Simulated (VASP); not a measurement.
# MgAs2 (P2_1/m) in VASP: a series of runs

The runs below take MgAs2 through single point, relaxation of cell and atoms, with PBE.

All numbers are computed with VASP 6.6.1; they aren't measurements. Logs are shortened: lines on timing, memory, paths and dates and some standing lists are left out, and cuts for length are marked.

### Step 1. The cell of the first run

It takes space group P2_1/m (No. 11, monoclinic). The conventional cell has a = 4.172 Å, b = 3.796 Å, c = 8.028 Å, α = 90.00°, β = 100.38°, γ = 90.00°. Within 3.5 Å of As (site symmetry m) lie 4 As at 2.67 to 3.35 Å and 5 Mg at 2.83 to 2.99 Å. Within 3.4 Å of As (site symmetry m) lie 6 As at 2.53 to 3.35 Å and 4 Mg at 2.75 to 3.27 Å. Within 3.6 Å of Mg (site symmetry m) lie 9 As at 2.75 to 3.27 Å.

### Step 2. Single point, PBE

Input file INCAR:

```
PREC = Accurate
ENCUT = 520
EDIFF = 1E-6
ISMEAR = -1
SIGMA = 0.05
LREAL = F
LASPH = T
NELM = 80
ALGO = Normal
ISIF = 2
LWAVE = F
LCHARG = T
GGA = PE
LELF = T
LVHAR = T
NBANDS = 21
```

Input file KPOINTS:

```
Automatic mesh
0
Gamma
  6 6 3
```

Input file POSCAR:

```
MgAs2
1.0
    4.1647156191      0.0000000000     -0.2448879318
    0.0000000000      3.7961483626      0.0000000000
   -2.2566639197      0.0000000000      8.0429407892
As Mg
4 2
Direct
    1.0117080112      0.7500000000      0.3898963000
   -0.0117080112      0.2500000000      0.6101037000
    0.1552226876      0.7500000000      0.9576368366
    0.8447773124      0.2500000000      0.0423631634
    0.5320965181      0.7500000000      0.7082090835
    0.4679034819      0.2500000000      0.2917909165
```

Potentials or basis: VASP PAW PBE potentials, release 64 (As, Mg).

On the command line:

```sh
> cat potpaw_PBE.64/As/POTCAR potpaw_PBE.64/Mg/POTCAR > POTCAR
> mpirun -np 1 vasp_std > vasp.out
```

OUTCAR:

```text
PREC = Accurate
   ENCUT = 520
   EDIFF = 1E-6
   ISMEAR = -1
   LREAL = F
   LASPH = T
   NELM = 80
   ISIF = 2
   GGA = PE

 ion  position               nearest neighbor table
   1  0.012  0.750  0.390-   2 2.67   2 2.67   5 2.83   6 2.87   6 2.87   6 2.99   6 2.99
   2  0.988  0.250  0.610-   1 2.67   1 2.67   6 2.83   5 2.87   5 2.87   5 2.99   5 2.99
   3  0.155  0.750  0.958-   4 2.53   4 2.53   5 2.75   5 2.99   6 3.27   6 3.27
   4  0.845  0.250  0.042-   3 2.53   3 2.53   6 2.75   6 2.99   5 3.27   5 3.27
   5  0.532  0.750  0.708-   3 2.75   1 2.83   2 2.87   2 2.87   2 2.99   2 2.99   3 2.99   4 3.27
                             4 3.27
   6  0.468  0.250  0.292-   4 2.75   2 2.83   1 2.87   1 2.87   1 2.99   1 2.99   4 2.99   3 3.27
                             3 3.27

  LATTYP: Found a simple monoclinic cell.
 ALAT       =     4.1719091897
 B/A-ratio  =     0.9099307272
 C/A-ratio  =     1.9243213142
 COS(beta)  =    -0.1802447595

  Lattice vectors:

 A1 = (   4.1647156191,   0.0000000000,  -0.2448879318)
 A2 = (   0.0000000000,  -3.7961483626,   0.0000000000)
 A3 = (  -1.9080516994,   0.0000000000,  -7.7980528574)

Analysis of symmetry for initial positions (statically):
=====================================================================
 Subroutine PRICEL returns:
 Original cell was already a primitive cell.

 Routine SETGRP: Setting up the symmetry group for a
 simple monoclinic supercell.

 Subroutine GETGRP returns: Found  4 space group operations
 (whereof  2 operations were pure point group operations)
 out of a pool of  4 trial point group operations.

The static configuration has the point symmetry S_2 .
 The point group associated with its full space group is C_2h.

Analysis of symmetry for dynamics (positions and initial velocities):
=====================================================================
 Subroutine PRICEL returns:
 Original cell was already a primitive cell.

 Routine SETGRP: Setting up the symmetry group for a
 simple monoclinic supercell.

 Subroutine GETGRP returns: Found  4 space group operations
 (whereof  2 operations were pure point group operations)
 out of a pool of  4 trial point group operations.

The dynamic configuration has the point symmetry S_2 .
 The point group associated with its full space group is C_2h.

 Subroutine INISYM returns: Found  4 space group operations
 (whereof  2 operations are pure point group operations),
 and found     1 'primitive' translations

----------------------------------------------------------------------------------------

                                     Primitive cell

  volume of cell :     125.0601

  direct lattice vectors                    reciprocal lattice vectors
     4.164715619  0.000000000 -0.244887932     0.244140285  0.000000000  0.068500140
     0.000000000  3.796148363  0.000000000     0.000000000  0.263424899  0.000000000
    -2.256663920  0.000000000  8.042940789     0.007433476  0.000000000  0.126418295

  length of vectors
     4.171909190  3.796148363  8.353527913     0.253568034  0.263424899  0.126636653

  position of ions in fractional coordinates (direct lattice)
     0.011708011  0.750000000  0.389896300
     0.988291989  0.250000000  0.610103700
     0.155222688  0.750000000  0.957636837
     0.844777312  0.250000000  0.042363163
     0.532096518  0.750000000  0.708209084
     0.467903482  0.250000000  0.291790916

  ion indices of the primitive-cell ions
   primitive index   ion index
                 1           1
                 2           2
                 3           3
                 4           4
                 5           5
                 6           6

----------------------------------------------------------------------------------------

 KPOINTS: Automatic mesh

Automatic generation of k-mesh.
 Grid dimensions read from file:
 generate k-points for:    6    6    3

 Generating k-lattice:

  Cartesian coordinates                     Fractional coordinates (reciprocal lattice)
     0.040690047  0.000000000  0.011416690     0.166666667  0.000000000  0.000000000
     0.000000000  0.043904150  0.000000000     0.000000000  0.166666667  0.000000000
     0.002477825  0.000000000  0.042139432     0.000000000  0.000000000  0.333333333

  Length of vectors
     0.042261339  0.043904150  0.042212218

  Shift w.r.t. Gamma in fractional coordinates (k-lattice)
     0.000000000  0.000000000  0.000000000

 Subroutine IBZKPT returns following result:
 ===========================================

 Found     40 irreducible k-points:

 Following reciprocal coordinates:
            Coordinates               Weight
  0.000000  0.000000  0.000000      1.000000
  0.166667  0.000000  0.000000      2.000000
  0.333333  0.000000  0.000000      2.000000
  0.500000  0.000000  0.000000      1.000000
  0.000000  0.166667  0.000000      2.000000
  0.166667  0.166667  0.000000      4.000000
[... 16 lines left out ...]
  0.000000  0.166667  0.333333      4.000000
  0.166667  0.166667  0.333333      4.000000
 [... further k-points ...]
   k-points           NKPTS =     40   k-points in BZ     NKDIM =     40   number of bands    NBANDS=     21
   number of dos      NEDOS =    301   number of ions     NIONS =      6
   total plane-waves  NPLWV =  57344
   dimension x,y,z NGX =    32 NGY =   28 NGZ =   64
   dimension x,y,z NGXF=    64 NGYF=   56 NGZF=  128
   ions per type =               4   2
   NGX,Y,Z   is equivalent  to a cutoff of  12.75, 12.26, 12.74 a.u.
   NGXF,Y,Z  is equivalent  to a cutoff of  25.50, 24.52, 25.47 a.u.
 SYSTEM =  unknown system
   PREC   = accura    normal or accurate (medium, high low for compatibility)
   ISTART =      0    job   : 0-new  1-cont  2-samecut
   ICHARG =      2    charge: 1-file 2-atom 10-const
   ISPIN  =      1    spin polarized calculation?
   LNONCOLLINEAR =      F non collinear calculations
   LSORBIT =      F    spin-orbit coupling
   LASPH  =      T    aspherical Exc in radial PAW
   ENCUT  =  520.0 eV  38.22 Ry    6.18 a.u.   7.76  7.06 15.53*2*pi/ulx,y,z
   NELM   =     80;   NELMIN=  2; NELMDL= -5     # of ELM steps
   EDIFF  = 0.1E-05   stopping-criterion for ELM
   LREAL  =      F    real-space projection
   EDIFFG = 0.1E-04   stopping-criterion for IOM
   NSW    =      0    number of steps for IOM
   IBRION =     -1    ionic relax: 0-MD 1-quasi-New 2-CG
   NFREE  =      0    steps in history (QN), initial steepest desc. (CG)
   ISIF   =      2    stress and relaxation
   ISYM   =      2    0-nonsym 1-usesym 2-fastsym
   POTIM  = 0.5000    time-step for ionic-motion
   TEBEG  =    0.0;   TEEND  =   0.0 temperature during run
   PSTRESS=    0.0 pullay stress
   NELECT =      24.0000    total number of electrons
   NUPDOWN=      -1.0000    fix difference up-down
   EMIN   =  10.00;   EMAX   =-10.00  energy-range for DOS
   EFERMI =   0.00;   METHOD = LEGACY
   ISMEAR =    -1;   SIGMA  =   0.05  broadening in eV -4-tet -1-fermi 0-gaus
   EFERMI_NEDOS =   21; number of points for ismear=-14 and -15
   IALGO  =     38    algorithm
   IMIX   =      4    mixing-type and parameters
     AMIX     =   0.40;   BMIX     =  1.00
     AMIX_MAG =   1.60;   BMIX_MAG =  1.00
  volume/ion in A,a.u.               =      20.84       140.66
  Fermi-wavevector in a.u.,A,eV,Ry     =   0.944291  1.784451 12.132110  0.891685
  Thomas-Fermi vector in A             =   2.072081
   LORBIT       =      0    0 simple, 1 ext, 2 COOP (PROOUT), +10 PAW based schemes
   GGA     = PE    functional components
   LHFCALC =     F    Hartree Fock is set to
   AEXX    =    0.0000 exact exchange contribution
   IVDW    =     0    specifies the selected vdW correction
   LEPSILON=     F    determine dielectric tensor
   LRPA    =     F    only Hartree local field effects (RPA)
 non-spin polarized calculation
  energy-cutoff  :      520.00
  volume of cell :      125.06
 maximum number of plane-waves:      3400
   NGX = 15   NGY = 15   NGZ = 31

 number of electron      24.0000001 magnetization

 Free energy of the ion-electron system (eV)
  ---------------------------------------------------
  ext. energy  EPLUGINS =         0.00000000
  ---------------------------------------------------
  free energy    TOTEN  =       -22.79665166 eV

  energy without entropy =      -22.79003942  energy(sigma->0) =      -22.79334554

 E-fermi :   4.9435     XC(G=0):  -9.6829

 val. band max:        4.8218758522   @ k =   0.5000   0.0000   0.3333
 cond. band min:       4.9884332063   @ k =   0.1667   0.0000   0.0000
 fundamental gap:      0.1665573541
 Fermi energy:         4.9434903041

 k-point     1 :       0.0000    0.0000    0.0000
  band No.  band energies     occupation
      1      -8.9937      2.00000
      2      -7.9651      2.00000
      3      -5.1691      2.00000
      4      -2.7200      2.00000
      5       0.7444      2.00000
      6       1.3113      2.00000
[... 13 lines left out ...]
     20       9.6758      0.00000
     21      10.9951      0.00000

 k-point     2 :       0.1667    0.0000    0.0000
  band No.  band energies     occupation
      1      -8.8468      2.00000
      2      -7.8869      2.00000
      3      -5.1251      2.00000
      4      -3.0798      2.00000
      5       0.1143      2.00000
      6       0.5823      2.00000
[... 13 lines left out ...]
     20      10.4867      0.00000
     21      11.1675      0.00000

 k-point     3 :       0.3333    0.0000    0.0000
  band No.  band energies     occupation
      1      -8.4969      2.00000
      2      -7.6987      2.00000
      3      -5.1968      2.00000
      4      -3.7324      2.00000
      5      -0.6067      2.00000
      6       0.0974      2.00000
[... 13 lines left out ...]
     20      10.1691      0.00000
     21      10.9961      0.00000
[... 457 lines left out ...]
 k-point    23 :       0.0000    0.1667    0.3333
  band No.  band energies     occupation
      1      -8.5971      2.00000
      2      -7.9831      2.00000
      3      -4.7242      2.00000
      4      -3.6030      2.00000
      5      -0.1701      2.00000
      6       0.4823      2.00000
[... 13 lines left out ...]
     20       9.7940      0.00000
     21      10.7922      0.00000

 k-point    24 :       0.1667    0.1667    0.3333
  band No.  band energies     occupation
      1      -8.4149      2.00000
      2      -7.9518      2.00000
      3      -4.6387      2.00000
      4      -3.7843      2.00000
      5      -0.2490      2.00000
      6       0.2667      2.00000
[... 13 lines left out ...]
     20       9.9761      0.00000
     21      10.4091      0.00000

 [... further k-points ...]
[... 5 lines left out ...]
  --------------------------------------------------------------------------------------
  -------------------------------------------------------------------------------------
  Total       -0.0134269      0.0774258      0.0090712      0.0000000      0.0000000     -0.0453172
  in kB       -0.1720153      0.9919227      0.1162136      0.0000000      0.0000000     -0.5805708
  external PRESSURE =       0.3120403 kB  Pullay stress =       0.0000000 kB

 VOLUME and BASIS-vectors are now :
 -----------------------------------------------------------------------------
  energy-cutoff  :      520.00
  volume of cell :      125.06
      direct lattice vectors                 reciprocal lattice vectors
     4.164715619  0.000000000 -0.244887932     0.244140285  0.000000000  0.068500140
     0.000000000  3.796148363  0.000000000     0.000000000  0.263424899  0.000000000
    -2.256663920  0.000000000  8.042940789     0.007433476  0.000000000  0.126418295

 POSITION                                       TOTAL-FORCE (eV/Angst)
 -----------------------------------------------------------------------------------
     -0.83110      2.84711      3.13305         0.005672      0.000000     -0.020730
      2.73916      0.94904      4.66501        -0.005672     -0.000000      0.020730
     -1.51461      2.84711      7.66420         0.029767     -0.000000     -0.020172
      3.42266      0.94904      0.13385        -0.029767     -0.000000      0.020172
      0.61784      2.84711      5.56578        -0.000654     -0.000000      0.001281
      1.29021      0.94904      2.23227         0.000654      0.000000     -0.001281
 -----------------------------------------------------------------------------------
    total drift:                                0.000000     -0.000000     -0.000000

  FREE ENERGIE OF THE ION-ELECTRON SYSTEM (eV)
  ---------------------------------------------------
  free  energy   TOTEN  =       -22.7966516586 eV

  energy  without entropy=      -22.7900394213  energy(sigma->0) =      -22.79334554
```

Run time: 1.7 min. Hardware: 1 thread of Intel Xeon 8259CL, shared host; peak memory 0.28 GiB.

Results:

* Free energy: -22.7967 eV
* Pressure: 0.0 GPa
* Largest force: 0.036 eV/Å
* Band gap on the k mesh: zero (bands 12 and 13 overlap by 0.59 eV)

Forces in eV/Å, atoms in the order of the input:
```
As   0.006  0.000 -0.021
As  -0.006  0.000  0.021
As   0.030  0.000 -0.020
As  -0.030  0.000  0.020
Mg  -0.001  0.000  0.001
Mg   0.001  0.000 -0.001
```

(Part 1 of 2 ends here.)
